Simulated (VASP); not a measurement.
# NaNO3 (P1) in VASP: further runs

One crystal, NaNO3, is run at these levels: PBE; tasks: single point.

Everything below comes from runs of VASP 6.6.1. Logs are shortened: lines on timing, memory, paths and dates and some standing lists are left out, and cuts for length are marked.

## Step 1: The crystal as given

The typed cell holds 20 atoms: a = 11.963 Å, b = 11.963 Å, c = 11.963 Å, α = 25.27°, β = 25.27°, γ = 25.27°.

## Step 2: Single point, PBE

Input file INCAR:

```
ALGO = Normal ; EDIFF = 1E-6
ENCUT = 520 ; GGA = PE
ISIF = 2 ; ISMEAR = -1
LASPH = True ; LCHARG = True
LELF = True ; LREAL = Auto
LVHAR = True ; LWAVE = False
NBANDS = 76 ; NELM = 80
PREC = Accurate ; SIGMA = 0.3
```

Input file KPOINTS:

```
k-points
0
Gamma
  2 2 2
```

Input file POSCAR:

```
NaNO3
1.0
   -2.6168300000     -1.5108280000     11.5753010000
    2.6168300000     -1.5108280000     11.5753010000
    0.0000000000      3.0216550000     11.5753010000
Na N O
4 4 12
Direct
   -0.1909350085      0.0468718036      0.1208759029
    0.2157294511      0.2480968575      0.2528289213
    0.5413846515      0.4398495881      0.5370156963
    0.7294478234      0.7710630602      0.7351977169
    0.1608573794      0.1493549127      0.0731643476
    0.3605915063      0.3414462045      0.4221058428
    0.6860329290      0.6133495678      0.5871429594
    0.8447570116      0.8105171106      0.9548523877
    0.9772838191      0.4420178676     -0.0552939602
    0.1494775279      0.9029082055      0.2872511365
    0.4290752419      0.1190818529      0.8827516997
    0.6345089381      0.0964915659      0.4058425034
    0.3282300776      0.6049771342      0.1963876039
    0.1201030427      0.3139253391      0.6836790540
    0.4882035720      0.8618999910      0.4958786711
    0.5785829041      0.4402858042      0.8557348118
    0.9160604817      0.5806928805      0.4533730319
   -0.2520189036      0.6543449030      1.1351545378
    1.1059756042     -0.2367940828      0.7231744787
    0.7126961195      0.9431275958      0.0375836527
```

Potentials or basis: VASP PAW PBE potentials, release 64 (Na_pv, N, O).

Run with:

```bash
$ cat potpaw_PBE.64/Na_pv/POTCAR potpaw_PBE.64/N/POTCAR potpaw_PBE.64/O/POTCAR > POTCAR
$ mpirun -np 1 vasp_std > vasp.out
```

OUTCAR:

```text
EDIFF = 1E-6
   ENCUT = 520
   GGA = PE
   ISIF = 2
   ISMEAR = -1
   LASPH = True
   LREAL = Auto
   NELM = 80
   PREC = Accurate

 ion  position               nearest neighbor table
   1  0.809  0.047  0.121-  17 2.18  12 2.21  16 2.27
   2  0.216  0.248  0.253-  20 2.32
   3  0.541  0.440  0.537-  18 1.86  11 2.05  19 2.28
   4  0.729  0.771  0.735-  12 2.08   9 2.25
   5  0.161  0.149  0.073-  10 1.31  11 1.34   9 1.38
   6  0.361  0.341  0.422-  13 1.29  14 1.32  12 1.37
   7  0.686  0.613  0.587-  17 1.23  16 1.25  15 1.31
   8  0.845  0.811  0.955-  20 1.21  18 1.26  19 1.32
   9  0.977  0.442  0.945-   5 1.38   4 2.25
  10  0.149  0.903  0.287-   5 1.31
  11  0.429  0.119  0.883-   5 1.34   3 2.05
  12  0.635  0.096  0.406-   6 1.37   4 2.08   1 2.21
  13  0.328  0.605  0.196-   6 1.29
  14  0.120  0.314  0.684-   6 1.32
  15  0.488  0.862  0.496-   7 1.31
  16  0.579  0.440  0.856-   7 1.25   1 2.27
  17  0.916  0.581  0.453-   7 1.23   1 2.18
  18  0.748  0.654  0.135-   8 1.26   3 1.86
  19  0.106  0.763  0.723-   8 1.32   3 2.28
  20  0.713  0.943  0.038-   8 1.21   2 2.32

  LATTYP: Found a trigonal (rhomboedric) cell.
 ALAT       =    11.9631932917
 COS(alpha) =     0.9043055285

  Lattice vectors:

 A1 = (  -2.6168300000,  -1.5108280000,  11.5753010000)
 A2 = (   2.6168300000,  -1.5108280000,  11.5753010000)
 A3 = (   0.0000000000,   3.0216550000,  11.5753010000)

Analysis of symmetry for initial positions (statically):
=====================================================================
 Subroutine PRICEL returns:
 Original cell was already a primitive cell.

 Routine SETGRP: Setting up the symmetry group for a
 trigonal (rhombohedral) supercell.

 Subroutine GETGRP returns: Found  1 space group operations
 (whereof  1 operations were pure point group operations)
 out of a pool of 12 trial point group operations.

The static configuration has the point symmetry C_1 .

Analysis of symmetry for dynamics (positions and initial velocities):
=====================================================================
 Subroutine PRICEL returns:
 Original cell was already a primitive cell.

 Routine SETGRP: Setting up the symmetry group for a
 trigonal (rhombohedral) supercell.

 Subroutine GETGRP returns: Found  1 space group operations
 (whereof  1 operations were pure point group operations)
 out of a pool of 12 trial point group operations.

The dynamic configuration has the point symmetry C_1 .

 Subroutine INISYM returns: Found  1 space group operations
 (whereof  1 operations are pure point group operations),
 and found     1 'primitive' translations

----------------------------------------------------------------------------------------

                                     Primitive cell

  volume of cell :     274.5832

  direct lattice vectors                    reciprocal lattice vectors
    -2.616830000 -1.510828000 11.575301000    -0.191070876 -0.110314810  0.028796944
     2.616830000 -1.510828000 11.575301000     0.191070876 -0.110314810  0.028796944
     0.000000000  3.021655000 11.575301000     0.000000000  0.220629620  0.028796954

  length of vectors
    11.963193292 11.963193292 11.963193227     0.222501013  0.222501013  0.222500997

  position of ions in fractional coordinates (direct lattice)
     0.809064992  0.046871804  0.120875903
     0.215729451  0.248096858  0.252828921
     0.541384652  0.439849588  0.537015696
     0.729447823  0.771063060  0.735197717
     0.160857379  0.149354913  0.073164348
     0.360591506  0.341446205  0.422105843
[... 12 lines left out ...]
     0.105975604  0.763205917  0.723174479
     0.712696120  0.943127596  0.037583653

  ion indices of the primitive-cell ions
   primitive index   ion index
                 1           1
                 2           2
                 3           3
                 4           4
                 5           5
                 6           6
[... 12 lines left out ...]
                19          19
                20          20

----------------------------------------------------------------------------------------

 KPOINTS: k-points

Automatic generation of k-mesh.
 Grid dimensions read from file:
 generate k-points for:    2    2    2

 Generating k-lattice:

  Cartesian coordinates                     Fractional coordinates (reciprocal lattice)
    -0.095535438 -0.055157405  0.014398472     0.500000000  0.000000000  0.000000000
     0.095535438 -0.055157405  0.014398472     0.000000000  0.500000000  0.000000000
     0.000000000  0.110314810  0.014398477    -0.000000000 -0.000000000  0.500000000

  Length of vectors
     0.111250507  0.111250507  0.111250498

  Shift w.r.t. Gamma in fractional coordinates (k-lattice)
     0.000000000  0.000000000  0.000000000

 Subroutine IBZKPT returns following result:
 ===========================================

 Found      8 irreducible k-points:

 Following reciprocal coordinates:
            Coordinates               Weight
  0.000000  0.000000  0.000000      1.000000
  0.500000 -0.000000  0.000000      1.000000
 -0.000000  0.500000  0.000000      1.000000
  0.000000  0.000000  0.500000      1.000000
  0.500000  0.500000  0.000000      1.000000
  0.500000 -0.000000  0.500000      1.000000
 -0.000000  0.500000  0.500000      1.000000
  0.500000  0.500000  0.500000      1.000000
   k-points           NKPTS =      8   k-points in BZ     NKDIM =      8   number of bands    NBANDS=     76
   number of dos      NEDOS =    301   number of ions     NIONS =     20
   total plane-waves  NPLWV = 729000
   dimension x,y,z NGX =    90 NGY =   90 NGZ =   90
   dimension x,y,z NGXF=   180 NGYF=  180 NGZF=  180
   ions per type =               4   4  12
   NGX,Y,Z   is equivalent  to a cutoff of  12.51, 12.51, 12.51 a.u.
   NGXF,Y,Z  is equivalent  to a cutoff of  25.01, 25.01, 25.01 a.u.
 SYSTEM =  unknown system
   PREC   = accura    normal or accurate (medium, high low for compatibility)
   ISTART =      0    job   : 0-new  1-cont  2-samecut
   ICHARG =      2    charge: 1-file 2-atom 10-const
   ISPIN  =      1    spin polarized calculation?
   LNONCOLLINEAR =      F non collinear calculations
   LSORBIT =      F    spin-orbit coupling
   LASPH  =      T    aspherical Exc in radial PAW
   ENCUT  =  520.0 eV  38.22 Ry    6.18 a.u.  22.24 22.24 22.24*2*pi/ulx,y,z
   NELM   =     80;   NELMIN=  2; NELMDL= -5     # of ELM steps
   EDIFF  = 0.1E-05   stopping-criterion for ELM
   LREAL  =      T    real-space projection
   EDIFFG = 0.1E-04   stopping-criterion for IOM
   NSW    =      0    number of steps for IOM
   IBRION =     -1    ionic relax: 0-MD 1-quasi-New 2-CG
   NFREE  =      0    steps in history (QN), initial steepest desc. (CG)
   ISIF   =      2    stress and relaxation
   ISYM   =      2    0-nonsym 1-usesym 2-fastsym
   POTIM  = 0.5000    time-step for ionic-motion
   TEBEG  =    0.0;   TEEND  =   0.0 temperature during run
   PSTRESS=    0.0 pullay stress
   NELECT =     120.0000    total number of electrons
   NUPDOWN=      -1.0000    fix difference up-down
   EMIN   =  10.00;   EMAX   =-10.00  energy-range for DOS
   EFERMI =   0.00;   METHOD = LEGACY
   ISMEAR =    -1;   SIGMA  =   0.30  broadening in eV -4-tet -1-fermi 0-gaus
   EFERMI_NEDOS =   21; number of points for ismear=-14 and -15
   IALGO  =     38    algorithm
   IMIX   =      4    mixing-type and parameters
     AMIX     =   0.40;   BMIX     =  1.00
     AMIX_MAG =   1.60;   BMIX_MAG =  1.00
  volume/ion in A,a.u.               =      13.73        92.65
  Fermi-wavevector in a.u.,A,eV,Ry     =   1.242350  2.347701 20.999684  1.543433
  Thomas-Fermi vector in A             =   2.376708
   LORBIT       =      0    0 simple, 1 ext, 2 COOP (PROOUT), +10 PAW based schemes
   GGA     = PE    functional components
[... 5 lines left out ...]
 non-spin polarized calculation
  energy-cutoff  :      520.00
  volume of cell :      274.58
 maximum number of plane-waves:      7429
 NGX is ok and might be reduce to    90
   NGX = 45   NGY = 45   NGZ = 45

 number of electron     119.9999994 magnetization

 Free energy of the ion-electron system (eV)
  ---------------------------------------------------
  ext. energy  EPLUGINS =         0.00000000
  ---------------------------------------------------
  free energy    TOTEN  =      -111.24871497 eV

  energy without entropy =     -110.97180698  energy(sigma->0) =     -111.11026097

 E-fermi :   0.9102     XC(G=0):  -8.2944

 val. band max:       -0.1983576383   @ k =   0.5000   0.5000   0.0000
 cond. band min:       1.8460448178   @ k =   0.5000  -0.0000   0.5000
 fundamental gap:      2.0444024561
 Fermi energy:         0.9101955887

 k-point     1 :       0.0000    0.0000    0.0000
  band No.  band energies     occupation
      1     -26.9382      2.00000
      2     -26.5431      2.00000
      3     -24.4350      2.00000
      4     -24.1092      2.00000
      5     -23.8796      2.00000
      6     -23.8672      2.00000
[... 64 lines left out ...]
     71       7.9520      0.00000
     72       8.4454      0.00000

 k-point     2 :       0.5000   -0.0000    0.0000
  band No.  band energies     occupation
      1     -26.9372      2.00000
      2     -26.5384      2.00000
      3     -24.4248      2.00000
      4     -24.1033      2.00000
      5     -23.8799      2.00000
      6     -23.8644      2.00000
[... 64 lines left out ...]
     71       7.5510      0.00000
     72       7.7048      0.00000

 k-point     3 :      -0.0000    0.5000    0.0000
  band No.  band energies     occupation
      1     -26.9393      2.00000
      2     -26.5466      2.00000
      3     -24.4239      2.00000
      4     -24.0984      2.00000
      5     -23.8801      2.00000
      6     -23.8655      2.00000
[... 64 lines left out ...]
     71       7.6957      0.00000
     72       7.8609      0.00000

 k-point     4 :       0.0000    0.0000    0.5000
  band No.  band energies     occupation
      1     -26.9374      2.00000
      2     -26.5462      2.00000
      3     -24.4247      2.00000
      4     -24.1030      2.00000
      5     -23.8794      2.00000
      6     -23.8678      2.00000
[... 64 lines left out ...]
     71       7.5513      0.00000
     72       7.8055      0.00000

 k-point     5 :       0.5000    0.5000    0.0000
  band No.  band energies     occupation
      1     -26.9374      2.00000
      2     -26.5462      2.00000
      3     -24.4247      2.00000
      4     -24.1030      2.00000
      5     -23.8794      2.00000
      6     -23.8678      2.00000
[... 64 lines left out ...]
     71       7.5377      0.00000
     72       8.0162      0.00000

 k-point     6 :       0.5000   -0.0000    0.5000
  band No.  band energies     occupation
      1     -26.9393      2.00000
      2     -26.5466      2.00000
      3     -24.4240      2.00000
      4     -24.0985      2.00000
      5     -23.8801      2.00000
      6     -23.8655      2.00000
[... 64 lines left out ...]
     71       7.7282      0.00000
     72       7.9010      0.00000

 k-point     7 :      -0.0000    0.5000    0.5000
  band No.  band energies     occupation
      1     -26.9373      2.00000
      2     -26.5383      2.00000
      3     -24.4248      2.00000
      4     -24.1033      2.00000
      5     -23.8799      2.00000
      6     -23.8644      2.00000
[... 64 lines left out ...]
     71       7.4003      0.00000
     72       7.9819      0.00000

 k-point     8 :       0.5000    0.5000    0.5000
  band No.  band energies     occupation
      1     -26.9381      2.00000
      2     -26.5431      2.00000
      3     -24.4349      2.00000
      4     -24.1092      2.00000
      5     -23.8796      2.00000
      6     -23.8672      2.00000
[... 64 lines left out ...]
     71       7.9241      0.00000
     72       8.2330      0.00000
 [bands above 72 left out]

------------------------ aborting loop because EDIFF is reached ----------------------------------------

  FORCE on cell =-STRESS in cart. coord.  units (eV):
  Direction    XX          YY          ZZ          XY          YZ          ZX
  --------------------------------------------------------------------------------------
  -------------------------------------------------------------------------------------
  Total       -7.4036562      3.4765660      9.6713310     -0.4727314      0.4289443      1.9300182
  in kB      -43.1999102     20.2855637     56.4316628     -2.7583609      2.5028655     11.2615458
  external PRESSURE =      11.1724388 kB  Pullay stress =       0.0000000 kB

 VOLUME and BASIS-vectors are now :
 -----------------------------------------------------------------------------
  energy-cutoff  :      520.00
  volume of cell :      274.58
      direct lattice vectors                 reciprocal lattice vectors
    -2.616830000 -1.510828000 11.575301000    -0.191070876 -0.110314810  0.028796944
     2.616830000 -1.510828000 11.575301000     0.191070876 -0.110314810  0.028796944
     0.000000000  3.021655000 11.575301000     0.000000000  0.220629620  0.028796954

 POSITION                                       TOTAL-FORCE (eV/Angst)
 -----------------------------------------------------------------------------------
     -1.99453     -0.92793     11.30690        -0.048335     -0.985541      0.239425
      0.08470      0.06320      8.29550        -0.466578      0.057136      0.329432
     -0.26570      0.14020     17.57420         0.605817      2.072762     -0.645258
      0.10890     -0.04550     25.87900        -0.534477      0.666402      0.400050
     -0.03010     -0.24760      4.43770        -0.264263     -3.634744     -1.961298
     -0.05010      0.21480     13.01230         0.633401      1.163410      1.194252
[... 12 lines left out ...]
      1.71986      0.87200     18.43200         2.036509     -0.258479      1.776964
      0.60300     -2.38810     19.60170         1.990613     -1.813885      2.578313
 -----------------------------------------------------------------------------------
    total drift:                               -0.000054      0.003139      0.004289

  FREE ENERGIE OF THE ION-ELECTRON SYSTEM (eV)
  ---------------------------------------------------
  free  energy   TOTEN  =      -111.2487149666 eV

  energy  without entropy=     -110.9718069797  energy(sigma->0) =     -111.11026097
```

Run time: 24 min. Hardware: 1 thread of Intel Xeon 6975P-C (Granite Rapids), shared host; peak memory 1.3 GiB.

Results:

```
Free energy            : -111.2487 eV
Pressure               : 1.1 GPa
Largest force          : 5.297 eV/Å
Band gap on the k mesh : 2.04 eV, indirect (least direct gap 2.08 eV)
```

Forces on the atoms (eV/Å):
```
Na  -0.048 -0.986  0.239
Na  -0.467  0.057  0.329
Na   0.606  2.073 -0.645
Na  -0.534  0.666  0.400
N   -0.264 -3.635 -1.961
N    0.633  1.163  1.194
N    4.188  2.050 -0.334
N   -4.048  0.716 -3.340
O   -3.555  3.485 -0.180
O    2.752 -1.655  1.512
O    0.437  2.478 -0.667
O    3.829 -0.465 -0.973
O   -2.078  1.320 -0.369
O   -1.861 -2.272  0.539
O   -0.611 -1.501  0.384
O   -1.843  1.364 -0.312
O   -1.192 -1.042 -0.894
O    0.030 -1.744  0.721
O    2.037 -0.258  1.777
O    1.991 -1.814  2.578
```

Stress tensor (GPa, compression positive):
```
-4.32 -0.28  1.13
-0.28  2.03  0.25
 1.13  0.25  5.64
```

Caveat: the k mesh is coarse (spacing up to 0.70 Å⁻¹), so the values aren't converged; the standard files for N, O and F lose accuracy on very short bonds; forces of over 1 eV/Å show positions far from the minimum, so gaps and moduli don't describe the material at rest.

[end of part 1 of 2]
